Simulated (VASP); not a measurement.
# Na3Ga (P1) in VASP: single point with PBEsol

Aim: the single point of Na3Ga with PBEsol.

All numbers are computed with VASP 6.6.1; they aren't measurements. Logs are shortened: lines on timing, memory, paths and dates and some standing lists are left out, and cuts for length are marked.

## Step 1: The cell of the first run

The typed cell holds 4 atoms: a = 4.832 Å, b = 4.832 Å, c = 4.832 Å, α = 90.00°, β = 90.00°, γ = 90.00°.

## Step 2: Single point, PBEsol

INCAR reads:

```
SYSTEM = Na3Ga
PREC = Accurate
ENCUT = 520
EDIFF = 1E-7
ISMEAR = -1
SIGMA = 0.15
LREAL = .FALSE.
LASPH = .TRUE.
NELM = 60
ALGO = Normal
ISIF = 2
LWAVE = .FALSE.
LCHARG = .FALSE.
GGA = PS
NBANDS = 25
```

KPOINTS reads:

```
Automatic mesh
0
G
  4 4 4
  0 0 0
```

POSCAR reads:

```
Na3Ga
1.0
    4.8319350000      0.0000000000      0.0000000000
    0.0000000000      4.8319350000      0.0000000000
    0.0000000000      0.0000000000      4.8319350000
Na Ga
3 1
Direct
    0.5020496115      0.0062180218      0.5041927758
    0.0018223748      0.5063992611      0.5038504609
    0.5018620892      0.5061743021      0.0039602760
    0.0014129235      0.0060138287      0.0042438594
```

Potentials or basis: VASP PAW PBE potentials, release 64 (Na_pv, Ga_d).

The run is started by

```sh
$ cat potpaw_PBE.64/Na_pv/POTCAR potpaw_PBE.64/Ga_d/POTCAR > POTCAR
$ mpirun -np 1 vasp_std > vasp.out
```

OUTCAR:

```text
SYSTEM = Na3Ga
   PREC = Accurate
   ENCUT = 520
   EDIFF = 1E-7
   ISMEAR = -1
   LREAL = .FALSE.
   LASPH = .TRUE.
   NELM = 60
   ISIF = 2
   GGA = PS

 ion  position               nearest neighbor table
   1  0.502  0.006  0.504-
   2  0.002  0.506  0.504-
   3  0.502  0.506  0.004-
   4  0.001  0.006  0.004-

  LATTYP: Found a simple cubic cell.
 ALAT       =     4.8319350000

  Lattice vectors:

 A1 = (   4.8319350000,   0.0000000000,   0.0000000000)
 A2 = (   0.0000000000,   4.8319350000,   0.0000000000)
 A3 = (   0.0000000000,   0.0000000000,   4.8319350000)

Analysis of symmetry for initial positions (statically):
=====================================================================
 Subroutine PRICEL returns:
 Original cell was already a primitive cell.

 Routine SETGRP: Setting up the symmetry group for a
 simple cubic supercell.

 Subroutine GETGRP returns: Found  1 space group operations
 (whereof  1 operations were pure point group operations)
 out of a pool of 48 trial point group operations.

The static configuration has the point symmetry C_1 .

Analysis of symmetry for dynamics (positions and initial velocities):
=====================================================================
 Subroutine PRICEL returns:
 Original cell was already a primitive cell.

 Routine SETGRP: Setting up the symmetry group for a
 simple cubic supercell.

 Subroutine GETGRP returns: Found  1 space group operations
 (whereof  1 operations were pure point group operations)
 out of a pool of 48 trial point group operations.

The dynamic configuration has the point symmetry C_1 .

 Subroutine INISYM returns: Found  1 space group operations
 (whereof  1 operations are pure point group operations),
 and found     1 'primitive' translations

----------------------------------------------------------------------------------------

                                     Primitive cell

  volume of cell :     112.8141

  direct lattice vectors                    reciprocal lattice vectors
     4.831935000  0.000000000  0.000000000     0.206956426  0.000000000  0.000000000
     0.000000000  4.831935000  0.000000000     0.000000000  0.206956426  0.000000000
     0.000000000  0.000000000  4.831935000     0.000000000  0.000000000  0.206956426

  length of vectors
     4.831935000  4.831935000  4.831935000     0.206956426  0.206956426  0.206956426

  position of ions in fractional coordinates (direct lattice)
     0.502049611  0.006218022  0.504192776
     0.001822375  0.506399261  0.503850461
     0.501862089  0.506174302  0.003960276
     0.001412923  0.006013829  0.004243859

  ion indices of the primitive-cell ions
   primitive index   ion index
                 1           1
                 2           2
                 3           3
                 4           4

----------------------------------------------------------------------------------------

 KPOINTS: Automatic mesh

Automatic generation of k-mesh.
 Grid dimensions read from file:
 generate k-points for:    4    4    4

 Generating k-lattice:

  Cartesian coordinates                     Fractional coordinates (reciprocal lattice)
     0.051739107  0.000000000  0.000000000     0.250000000  0.000000000  0.000000000
     0.000000000  0.051739107  0.000000000     0.000000000  0.250000000  0.000000000
     0.000000000  0.000000000  0.051739107     0.000000000  0.000000000  0.250000000

  Length of vectors
     0.051739107  0.051739107  0.051739107

  Shift w.r.t. Gamma in fractional coordinates (k-lattice)
     0.000000000  0.000000000  0.000000000

 Subroutine IBZKPT returns following result:
 ===========================================

 Found     36 irreducible k-points:

 Following reciprocal coordinates:
            Coordinates               Weight
  0.000000  0.000000  0.000000      1.000000
  0.250000  0.000000  0.000000      2.000000
  0.000000  0.250000  0.000000      2.000000
  0.000000  0.000000  0.250000      2.000000
  0.500000  0.000000  0.000000      1.000000
  0.000000  0.500000  0.000000      1.000000
[... 16 lines left out ...]
  0.250000  0.250000  0.250000      2.000000
 -0.250000  0.250000  0.250000      2.000000
 [... further k-points ...]
   k-points           NKPTS =     36   k-points in BZ     NKDIM =     36   number of bands    NBANDS=     25
   number of dos      NEDOS =    301   number of ions     NIONS =      4
   total plane-waves  NPLWV =  46656
   dimension x,y,z NGX =    36 NGY =   36 NGZ =   36
   dimension x,y,z NGXF=    72 NGYF=   72 NGZF=   72
   ions per type =               3   1
   NGX,Y,Z   is equivalent  to a cutoff of  12.39, 12.39, 12.39 a.u.
   NGXF,Y,Z  is equivalent  to a cutoff of  24.77, 24.77, 24.77 a.u.
 SYSTEM =  Na3Ga
   PREC   = accura    normal or accurate (medium, high low for compatibility)
   ISTART =      0    job   : 0-new  1-cont  2-samecut
   ICHARG =      2    charge: 1-file 2-atom 10-const
   ISPIN  =      1    spin polarized calculation?
   LNONCOLLINEAR =      F non collinear calculations
   LSORBIT =      F    spin-orbit coupling
   LASPH  =      T    aspherical Exc in radial PAW
   ENCUT  =  520.0 eV  38.22 Ry    6.18 a.u.   8.98  8.98  8.98*2*pi/ulx,y,z
   NELM   =     60;   NELMIN=  2; NELMDL= -5     # of ELM steps
   EDIFF  = 0.1E-06   stopping-criterion for ELM
   LREAL  =      F    real-space projection
   EDIFFG = 0.1E-05   stopping-criterion for IOM
   NSW    =      0    number of steps for IOM
   IBRION =     -1    ionic relax: 0-MD 1-quasi-New 2-CG
   NFREE  =      0    steps in history (QN), initial steepest desc. (CG)
   ISIF   =      2    stress and relaxation
   ISYM   =      2    0-nonsym 1-usesym 2-fastsym
   POTIM  = 0.5000    time-step for ionic-motion
   TEBEG  =    0.0;   TEEND  =   0.0 temperature during run
   PSTRESS=    0.0 pullay stress
   NELECT =      34.0000    total number of electrons
   NUPDOWN=      -1.0000    fix difference up-down
   EMIN   =  10.00;   EMAX   =-10.00  energy-range for DOS
   EFERMI =   0.00;   METHOD = LEGACY
   ISMEAR =    -1;   SIGMA  =   0.15  broadening in eV -4-tet -1-fermi 0-gaus
   EFERMI_NEDOS =   21; number of points for ismear=-14 and -15
   IALGO  =     38    algorithm
   IMIX   =      4    mixing-type and parameters
     AMIX     =   0.40;   BMIX     =  1.00
     AMIX_MAG =   1.60;   BMIX_MAG =  1.00
  volume/ion in A,a.u.               =      28.20       190.33
  Fermi-wavevector in a.u.,A,eV,Ry     =   1.097607  2.074176 16.391487  1.204740
  Thomas-Fermi vector in A             =   2.233970
   LORBIT       =      0    0 simple, 1 ext, 2 COOP (PROOUT), +10 PAW based schemes
   GGA     = PS    functional components
   LHFCALC =     F    Hartree Fock is set to
   AEXX    =    0.0000 exact exchange contribution
   IVDW    =     0    specifies the selected vdW correction
   LEPSILON=     F    determine dielectric tensor
   LRPA    =     F    only Hartree local field effects (RPA)
 non-spin polarized calculation
  energy-cutoff  :      520.00
  volume of cell :      112.81
 maximum number of plane-waves:      3060
   NGX = 17   NGY = 17   NGZ = 17

 number of electron      34.0000010 magnetization

 Free energy of the ion-electron system (eV)
  ---------------------------------------------------
  ext. energy  EPLUGINS =         0.00000000
  ---------------------------------------------------
  free energy    TOTEN  =        -7.39252153 eV

  energy without entropy =       -7.24085845  energy(sigma->0) =       -7.31668999

 E-fermi :   1.1579     XC(G=0):  -7.7475

 val. band max:        1.0557094687   @ k =   0.0000   0.0000   0.0000
 cond. band min:       1.2729390648   @ k =   0.2500   0.5000   0.5000
 fundamental gap:      0.2172295961
 Fermi energy:         1.1578765052

 k-point     1 :       0.0000    0.0000    0.0000
  band No.  band energies     occupation
      1     -23.1822      2.00000
      2     -23.1822      2.00000
      3     -23.1822      2.00000
      4     -23.1085      2.00000
      5     -23.1085      2.00000
      6     -23.1085      2.00000
[... 17 lines left out ...]
     24       7.6510      0.00000
     25       8.1215      0.00000

 k-point     2 :       0.2500    0.0000    0.0000
  band No.  band energies     occupation
      1     -23.1789      2.00000
      2     -23.1789      2.00000
      3     -23.1766      2.00000
      4     -23.1119      2.00000
      5     -23.1105      2.00000
      6     -23.1105      2.00000
[... 17 lines left out ...]
     24       6.6562      0.00000
     25       8.8311      0.00000

 k-point     3 :       0.0000    0.2500    0.0000
  band No.  band energies     occupation
      1     -23.1789      2.00000
      2     -23.1789      2.00000
      3     -23.1766      2.00000
      4     -23.1119      2.00000
      5     -23.1105      2.00000
      6     -23.1105      2.00000
[... 17 lines left out ...]
     24       6.6562      0.00000
     25       8.8598      0.00000

 k-point     4 :       0.0000    0.0000    0.2500
  band No.  band energies     occupation
      1     -23.1789      2.00000
      2     -23.1789      2.00000
      3     -23.1766      2.00000
      4     -23.1119      2.00000
      5     -23.1105      2.00000
      6     -23.1105      2.00000
[... 17 lines left out ...]
     24       6.6562      0.00000
     25       8.8139      0.00000

 k-point     5 :       0.5000    0.0000    0.0000
  band No.  band energies     occupation
      1     -23.1753      2.00000
      2     -23.1753      2.00000
      3     -23.1693      2.00000
      4     -23.1206      2.00000
      5     -23.1137      2.00000
      6     -23.1137      2.00000
[... 17 lines left out ...]
     24       7.7175      0.00000
     25       9.6384      0.00000

 k-point     6 :       0.0000    0.5000    0.0000
  band No.  band energies     occupation
      1     -23.1753      2.00000
      2     -23.1753      2.00000
      3     -23.1693      2.00000
      4     -23.1206      2.00000
      5     -23.1137      2.00000
      6     -23.1137      2.00000
[... 17 lines left out ...]
     24       7.7175      0.00000
     25       9.6373      0.00000
[... 393 lines left out ...]
 k-point    21 :       0.0000    0.5000    0.5000
  band No.  band energies     occupation
      1     -23.1958      2.00000
      2     -23.1680      2.00000
      3     -23.1426      2.00000
      4     -23.1413      2.00000
      5     -23.1149      2.00000
      6     -23.1149      2.00000
[... 17 lines left out ...]
     24       6.7672      0.00000
     25       6.7672      0.00000

 k-point    22 :       0.5000    0.0000    0.5000
  band No.  band energies     occupation
      1     -23.1958      2.00000
      2     -23.1680      2.00000
      3     -23.1426      2.00000
      4     -23.1413      2.00000
      5     -23.1149      2.00000
      6     -23.1149      2.00000
[... 17 lines left out ...]
     24       6.7672      0.00000
     25       6.7672      0.00000

 k-point    23 :       0.2500    0.2500    0.2500
  band No.  band energies     occupation
      1     -23.1984      2.00000
      2     -23.1602      2.00000
      3     -23.1601      2.00000
      4     -23.1270      2.00000
      5     -23.1243      2.00000
      6     -23.1242      2.00000
[... 17 lines left out ...]
     24       7.4054      0.00000
     25       7.6179      0.00000

 k-point    24 :      -0.2500    0.2500    0.2500
  band No.  band energies     occupation
      1     -23.1984      2.00000
      2     -23.1602      2.00000
      3     -23.1601      2.00000
      4     -23.1270      2.00000
      5     -23.1243      2.00000
      6     -23.1242      2.00000
[... 17 lines left out ...]
     24       7.4056      0.00000
     25       7.6179      0.00000

 [... further k-points ...]
[... 5 lines left out ...]
  --------------------------------------------------------------------------------------
  -------------------------------------------------------------------------------------
  Total       -0.3347252     -0.3346327     -0.3345202     -0.0001861     -0.0002097     -0.0005943
  in kB       -4.7537437     -4.7524299     -4.7508319     -0.0026432     -0.0029788     -0.0084400
  external PRESSURE =      -4.7523352 kB  Pullay stress =       0.0000000 kB

 VOLUME and BASIS-vectors are now :
 -----------------------------------------------------------------------------
  energy-cutoff  :      520.00
  volume of cell :      112.81
      direct lattice vectors                 reciprocal lattice vectors
     4.831935000  0.000000000  0.000000000     0.206956426  0.000000000  0.000000000
     0.000000000  4.831935000  0.000000000     0.000000000  0.206956426  0.000000000
     0.000000000  0.000000000  4.831935000     0.000000000  0.000000000  0.206956426

 POSITION                                       TOTAL-FORCE (eV/Angst)
 -----------------------------------------------------------------------------------
      2.42587      0.03005      2.43623        -0.001481      0.000500     -0.000066
      0.00881      2.44689      2.43457         0.000938     -0.001107      0.001324
      2.42496      2.44580      0.01914        -0.000795     -0.000139      0.001141
      0.00683      0.02906      0.02051         0.001338      0.000745     -0.002399
 -----------------------------------------------------------------------------------
    total drift:                                0.001392      0.000237      0.001494

  FREE ENERGIE OF THE ION-ELECTRON SYSTEM (eV)
  ---------------------------------------------------
  free  energy   TOTEN  =        -7.3925215257 eV

  energy  without entropy=       -7.2408584530  energy(sigma->0) =       -7.31668999
```

Wall time 75 s (1 thread of Intel Xeon Platinum 8375C at 2.90GHz (Ice Lake), shared host); peak memory 0.24 GiB.

Results:

```
Free energy            : -7.3925 eV
Pressure               : -0.5 GPa
Band gap on the k mesh : zero (band 17 reaches 2.59 eV, above the bottom of band 18 at 0.68 eV)
```

Forces on the atoms (eV/Å):
```
Na  -0.001  0.001  0.000
Na   0.001 -0.001  0.001
Na  -0.001  0.000  0.001
Ga   0.001  0.001 -0.002
```

Caveat: the PAW data sets were made with another functional, which shifts forces and pressure a little.
